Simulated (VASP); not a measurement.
# MnIr (P4/mmm) in VASP: single point with r2SCAN

Aim: the single point of MnIr with r2SCAN.

Everything below comes from runs of VASP 6.6.1. Logs are shortened: lines on timing, memory, paths and dates and some standing lists are left out, and cuts for length are marked.

**1. The cell of the first run**

The structure is tetragonal, space group P4/mmm (No. 123). The conventional cell has a = 2.726 Å, b = 2.726 Å, c = 3.643 Å, α = 90.00°, β = 90.00°, γ = 90.00°. Mn (site symmetry 4/mmm) has 8 Ir at 2.65 Å and 4 Mn at 2.73 Å within 3.5 Å. Ir (site symmetry 4/mmm) has 8 Mn at 2.65 Å and 4 Ir at 2.73 Å within 3.5 Å.

**2. Single point, r2SCAN**

The input, POSCAR:

```
MnIr
1.0
    5.4517932800      0.0000000000      0.0000000000
    0.0000000000      2.7258966400      0.0000000000
    0.0000000000      0.0000000000      3.6430000000
Mn Ir
2 2
Direct
    0.2500000000      0.5000000000      0.5000000000
    0.7500000000      0.5000000000      0.5000000000
    0.0000000000      0.0000000000      0.0000000000
    0.5000000000      0.0000000000      0.0000000000
```

The input, INCAR.step1:

```
  ALGO = Normal
  EDIFF = 1E-4
  ENCUT = 520
  GGA = PE
  ISMEAR = -1
  LASPH = T
  LCHARG = F
  LREAL = F
  LWAVE = T
  NBANDS = 30
  NELM = 80
  PREC = Accurate
  SIGMA = 0.05
```

The input, INCAR.step2:

```
  ALGO = Normal
  EDIFF = 1E-6
  ENCUT = 520
  ISIF = 2
  ISMEAR = -1
  ISTART = 1
  LASPH = T
  LCHARG = F
  LMIXTAU = T
  LREAL = F
  LWAVE = F
  METAGGA = R2SCAN
  NBANDS = 30
  NELM = 80
  PREC = Accurate
  SIGMA = 0.05
```

The input, KPOINTS:

```
k-points
0
Gamma
  4 8 6
```

Potentials or basis: VASP PAW PBE potentials, release 64 (Mn_pv, Ir).

Launch:

```
> cat potpaw_PBE.64/Mn_pv/POTCAR potpaw_PBE.64/Ir/POTCAR > POTCAR
> cp INCAR.step1 INCAR
> mpirun -np 1 vasp_std > vasp.out
> cp INCAR.step2 INCAR
> mpirun -np 1 vasp_std > vasp.out
```

OUTCAR:

```text
EDIFF = 1E-6
   ENCUT = 520
   ISIF = 2
   ISMEAR = -1
   ISTART = 1
   LASPH = T
   LREAL = F
   METAGGA = R2SCAN
   NELM = 80
   PREC = Accurate

 ion  position               nearest neighbor table
   1  0.250  0.500  0.500-   3 2.65   4 2.65   3 2.65   4 2.65   3 2.65   4 2.65   3 2.65   4 2.65
                             2 2.73   2 2.73
   2  0.750  0.500  0.500-   3 2.65   4 2.65   3 2.65   4 2.65   3 2.65   4 2.65   3 2.65   4 2.65
                             1 2.73   1 2.73
   3  0.000  0.000  0.000-   1 2.65   2 2.65   1 2.65   2 2.65   1 2.65   2 2.65   1 2.65   2 2.65
                             4 2.73   4 2.73
   4  0.500  0.000  0.000-   1 2.65   2 2.65   1 2.65   2 2.65   1 2.65   2 2.65   1 2.65   2 2.65
                             3 2.73   3 2.73

  LATTYP: Found a simple orthorhombic cell.
 ALAT       =     2.7258966400
 B/A-ratio  =     1.3364409885
 C/A-ratio  =     2.0000000000

  Lattice vectors:

 A1 = (   0.0000000000,   2.7258966400,   0.0000000000)
 A2 = (   0.0000000000,   0.0000000000,   3.6430000000)
 A3 = (   5.4517932800,   0.0000000000,   0.0000000000)

Analysis of symmetry for initial positions (statically):
=====================================================================
 Subroutine PRICEL returns following result:

  LATTYP: Found a simple tetragonal cell.
 ALAT       =     2.7258966400
 C/A-ratio  =     1.3364409885

  Lattice vectors:

 A1 = (   2.7258966400,   0.0000000000,   0.0000000000)
 A2 = (   0.0000000000,   2.7258966400,   0.0000000000)
 A3 = (   0.0000000000,   0.0000000000,   3.6430000000)

   2 primitive cells build up your supercell.

 Routine SETGRP: Setting up the symmetry group for a
 simple orthorhombic supercell.

 Subroutine GETGRP returns: Found  8 space group operations
 (whereof  8 operations were pure point group operations)
 out of a pool of  8 trial point group operations.

The static configuration has the point symmetry D_2h.

Analysis of symmetry for dynamics (positions and initial velocities):
=====================================================================
 Subroutine PRICEL returns following result:

  LATTYP: Found a simple tetragonal cell.
 ALAT       =     2.7258966400
 C/A-ratio  =     1.3364409885

  Lattice vectors:

 A1 = (   2.7258966400,   0.0000000000,   0.0000000000)
 A2 = (   0.0000000000,   2.7258966400,   0.0000000000)
 A3 = (   0.0000000000,   0.0000000000,   3.6430000000)

   2 primitive cells build up your supercell.

 Routine SETGRP: Setting up the symmetry group for a
 simple orthorhombic supercell.

 Subroutine GETGRP returns: Found  8 space group operations
 (whereof  8 operations were pure point group operations)
 out of a pool of  8 trial point group operations.

The dynamic configuration has the point symmetry D_2h.

 Subroutine INISYM returns: Found  8 space group operations
 (whereof  8 operations are pure point group operations),
 and found     2 'primitive' translations

----------------------------------------------------------------------------------------

                                     Primitive cell

  volume of cell :      27.0694

  direct lattice vectors                    reciprocal lattice vectors
     2.725896640  0.000000000  0.000000000     0.366851767  0.000000000  0.000000000
     0.000000000  2.725896640  0.000000000     0.000000000  0.366851767  0.000000000
     0.000000000  0.000000000  3.643000000     0.000000000  0.000000000  0.274499039

  length of vectors
     2.725896640  2.725896640  3.643000000     0.366851767  0.366851767  0.274499039

  position of ions in fractional coordinates (direct lattice)
     0.500000000  0.500000000  0.500000000
     0.000000000  0.000000000  0.000000000

  ion indices of the primitive-cell ions
   primitive index   ion index
                 1           1
                 2           3

----------------------------------------------------------------------------------------

 KPOINTS: k-points

Automatic generation of k-mesh.
 Grid dimensions read from file:
 generate k-points for:    4    8    6

 Generating k-lattice:

  Cartesian coordinates                     Fractional coordinates (reciprocal lattice)
     0.045856471  0.000000000  0.000000000     0.250000000  0.000000000  0.000000000
     0.000000000  0.045856471  0.000000000     0.000000000  0.125000000  0.000000000
     0.000000000  0.000000000  0.045749840     0.000000000  0.000000000  0.166666667

  Length of vectors
     0.045856471  0.045856471  0.045749840

  Shift w.r.t. Gamma in fractional coordinates (k-lattice)
     0.000000000  0.000000000  0.000000000

 Subroutine IBZKPT returns following result:
 ===========================================

 Found     60 irreducible k-points:

 Following reciprocal coordinates:
            Coordinates               Weight
  0.000000  0.000000  0.000000      1.000000
  0.250000  0.000000  0.000000      2.000000
  0.500000  0.000000  0.000000      1.000000
  0.000000  0.125000  0.000000      2.000000
  0.250000  0.125000  0.000000      4.000000
  0.500000  0.125000  0.000000      2.000000
[... 16 lines left out ...]
  0.250000  0.250000  0.166667      8.000000
  0.500000  0.250000  0.166667      4.000000
 [... further k-points ...]
   k-points           NKPTS =     60   k-points in BZ     NKDIM =     60   number of bands    NBANDS=     30
   number of dos      NEDOS =    301   number of ions     NIONS =      4
   total plane-waves  NPLWV =  23520
   dimension x,y,z NGX =    42 NGY =   20 NGZ =   28
   dimension x,y,z NGXF=    84 NGYF=   40 NGZF=   56
   ions per type =               2   2
   NGX,Y,Z   is equivalent  to a cutoff of  12.81, 12.20, 12.78 a.u.
   NGXF,Y,Z  is equivalent  to a cutoff of  25.61, 24.40, 25.56 a.u.
 SYSTEM =  unknown system
   PREC   = accura    normal or accurate (medium, high low for compatibility)
   ISTART =      1    job   : 0-new  1-cont  2-samecut
   ICHARG =      0    charge: 1-file 2-atom 10-const
   ISPIN  =      1    spin polarized calculation?
   LNONCOLLINEAR =      F non collinear calculations
   LSORBIT =      F    spin-orbit coupling
   LASPH  =      T    aspherical Exc in radial PAW
   ENCUT  =  520.0 eV  38.22 Ry    6.18 a.u.  10.14  5.07  6.77*2*pi/ulx,y,z
   NELM   =     80;   NELMIN=  2; NELMDL=  0     # of ELM steps
   EDIFF  = 0.1E-05   stopping-criterion for ELM
   LREAL  =      F    real-space projection
   EDIFFG = 0.1E-04   stopping-criterion for IOM
   NSW    =      0    number of steps for IOM
   IBRION =     -1    ionic relax: 0-MD 1-quasi-New 2-CG
   NFREE  =      0    steps in history (QN), initial steepest desc. (CG)
   ISIF   =      2    stress and relaxation
   ISYM   =      2    0-nonsym 1-usesym 2-fastsym
   POTIM  = 0.5000    time-step for ionic-motion
   TEBEG  =    0.0;   TEEND  =   0.0 temperature during run
   PSTRESS=    0.0 pullay stress
   NELECT =      44.0000    total number of electrons
   NUPDOWN=      -1.0000    fix difference up-down
   EMIN   =  10.00;   EMAX   =-10.00  energy-range for DOS
   EFERMI =   0.00;   METHOD = LEGACY
   ISMEAR =    -1;   SIGMA  =   0.05  broadening in eV -4-tet -1-fermi 0-gaus
   EFERMI_NEDOS =   21; number of points for ismear=-14 and -15
   IALGO  =     38    algorithm
   IMIX   =      4    mixing-type and parameters
     AMIX     =   0.40;   BMIX     =  1.00
     AMIX_MAG =   1.60;   BMIX_MAG =  1.00
  volume/ion in A,a.u.               =      13.53        91.34
  Fermi-wavevector in a.u.,A,eV,Ry     =   1.527764  2.887056 31.756873  2.334064
  Thomas-Fermi vector in A             =   2.635616
   LORBIT       =      0    0 simple, 1 ext, 2 COOP (PROOUT), +10 PAW based schemes
   METAGGA = R2SCAN    functional components
   LHFCALC =     F    Hartree Fock is set to
   AEXX    =    0.0000 exact exchange contribution
   IVDW    =     0    specifies the selected vdW correction
   LEPSILON=     F    determine dielectric tensor
   LRPA    =     F    only Hartree local field effects (RPA)
 non-spin polarized calculation
  energy-cutoff  :      520.00
  volume of cell :       54.14
 maximum number of plane-waves:      1480
 NGX is ok and might be reduce to    42
   NGX = 21   NGY = 11   NGZ = 13

 number of electron      43.9999975 magnetization

 Free energy of the ion-electron system (eV)
  ---------------------------------------------------
  ext. energy  EPLUGINS =         0.00000000
  ---------------------------------------------------
  free energy    TOTEN  =      -133.48233597 eV

  energy without entropy =     -133.43562151  energy(sigma->0) =     -133.45897874

 E-fermi :   8.9495     XC(G=0): -14.7807

 val. band max:        8.9492312939   @ k =   0.0000   0.1250   0.1667
 cond. band min:       8.9533129784   @ k =   0.5000   0.1250   0.0000
 fundamental gap:      0.0040816845
 Fermi energy:         8.9494713377

 k-point     1 :       0.0000    0.0000    0.0000
  band No.  band energies     occupation
      1     -41.0120      2.00000
      2     -40.9982      2.00000
      3     -40.9867      2.00000
      4     -40.8469      2.00000
      5     -40.8465      2.00000
      6     -40.8339      2.00000
[... 22 lines left out ...]
     29      12.3067      0.00000
     30      12.3965      0.00000

 k-point     2 :       0.2500    0.0000    0.0000
  band No.  band energies     occupation
      1     -40.9965      2.00000
      2     -40.9884      2.00000
      3     -40.9880      2.00000
      4     -40.8713      2.00000
      5     -40.8447      2.00000
      6     -40.8357      2.00000
[... 22 lines left out ...]
     29      13.8807      0.00000
     30      14.1333      0.00000

 k-point     3 :       0.5000    0.0000    0.0000
  band No.  band energies     occupation
      1     -40.9925      2.00000
      2     -40.9925      2.00000
      3     -40.9298      2.00000
      4     -40.9298      2.00000
      5     -40.8402      2.00000
      6     -40.8402      2.00000
[... 22 lines left out ...]
     29      16.5383      0.00000
     30      16.5383      0.00000

 k-point     4 :       0.0000    0.1250    0.0000
  band No.  band energies     occupation
      1     -41.0088      2.00000
      2     -40.9965      2.00000
      3     -40.9841      2.00000
      4     -40.8709      2.00000
      5     -40.8569      2.00000
      6     -40.8450      2.00000
[... 22 lines left out ...]
     29      12.4246      0.00000
     30      14.1332      0.00000

 k-point     5 :       0.2500    0.1250    0.0000
  band No.  band energies     occupation
      1     -40.9947      2.00000
      2     -40.9859      2.00000
      3     -40.9850      2.00000
      4     -40.8702      2.00000
      5     -40.8678      2.00000
      6     -40.8590      2.00000
[... 22 lines left out ...]
     29      14.2281      0.00000
     30      15.1401      0.00000
[... 526 lines left out ...]
     29      15.2511      0.00000
     30      15.2511      0.00000

 k-point    22 :       0.0000    0.2500    0.1667
  band No.  band energies     occupation
      1     -41.0009      2.00000
      2     -40.9940      2.00000
      3     -40.9787      2.00000
      4     -40.9289      2.00000
      5     -40.9126      2.00000
      6     -40.8406      2.00000
[... 22 lines left out ...]
     29      12.7365      0.00000
     30      14.6838      0.00000

 k-point    23 :       0.2500    0.2500    0.1667
  band No.  band energies     occupation
      1     -40.9918      2.00000
      2     -40.9810      2.00000
      3     -40.9776      2.00000
      4     -40.9265      2.00000
      5     -40.9149      2.00000
      6     -40.8643      2.00000
[... 22 lines left out ...]
     29      15.2511      0.00000
     30      15.4141      0.00000

 k-point    24 :       0.5000    0.2500    0.1667
  band No.  band energies     occupation
      1     -40.9864      2.00000
      2     -40.9864      2.00000
      3     -40.9227      2.00000
      4     -40.9227      2.00000
      5     -40.9192      2.00000
      6     -40.9192      2.00000
[... 22 lines left out ...]
     29      16.3848      0.00000
     30      16.3848      0.00000

 [... further k-points ...]

------------------------ aborting loop because EDIFF is reached ----------------------------------------

  FORCE on cell =-STRESS in cart. coord.  units (eV):
  Direction    XX          YY          ZZ          XY          YZ          ZX
  --------------------------------------------------------------------------------------
  -------------------------------------------------------------------------------------
  Total       -8.8564721     -8.8127358     -5.8271387      0.0000000     -0.0000000      0.0000000
  in kB     -262.0978177   -260.8034879   -172.4479376      0.0000000     -0.0000000      0.0000000
  external PRESSURE =    -231.7830810 kB  Pullay stress =       0.0000000 kB

 VOLUME and BASIS-vectors are now :
 -----------------------------------------------------------------------------
  energy-cutoff  :      520.00
  volume of cell :       54.14
      direct lattice vectors                 reciprocal lattice vectors
     5.451793280  0.000000000  0.000000000     0.183425884  0.000000000  0.000000000
     0.000000000  2.725896640  0.000000000     0.000000000  0.366851767  0.000000000
     0.000000000  0.000000000  3.643000000     0.000000000  0.000000000  0.274499039

 POSITION                                       TOTAL-FORCE (eV/Angst)
 -----------------------------------------------------------------------------------
      1.36295      1.36295      1.82150        -0.000000     -0.000000      0.000000
      4.08884      1.36295      1.82150         0.000000     -0.000000      0.000000
      0.00000      0.00000      0.00000        -0.000000      0.000000      0.000000
      2.72590      0.00000      0.00000        -0.000000      0.000000     -0.000000
 -----------------------------------------------------------------------------------
    total drift:                                0.000000      0.000000     -0.000000

  FREE ENERGIE OF THE ION-ELECTRON SYSTEM (eV)
  ---------------------------------------------------
  free  energy   TOTEN  =      -133.4823359713 eV

  energy  without entropy=     -133.4356215074  energy(sigma->0) =     -133.45897874
```

Run time: 2.1 min. Hardware: 1 thread of Intel Xeon Platinum 8559C (Emerald Rapids), shared host; peak memory 0.23 GiB.

Results:

| Quantity | Value |
| --- | --- |
| Free energy | -133.4823 eV |
| Pressure | -23.2 GPa |
| Band gap on the k mesh | zero (bands 22 and 23 overlap by 1.43 eV) |

Stress tensor (GPa, compression positive):
```
-26.21   0.00   0.00
  0.00 -26.08   0.00
  0.00   0.00 -17.24
```

Caveat: the cell stands under tension; the PAW data sets were made with another functional, which shifts forces and pressure a little; spin-orbit coupling is left out, which moves the levels of the heavy elements; the run has no spin polarisation. Spin polarisation is off, so any magnetic state and its effect on volume and gap are missing.
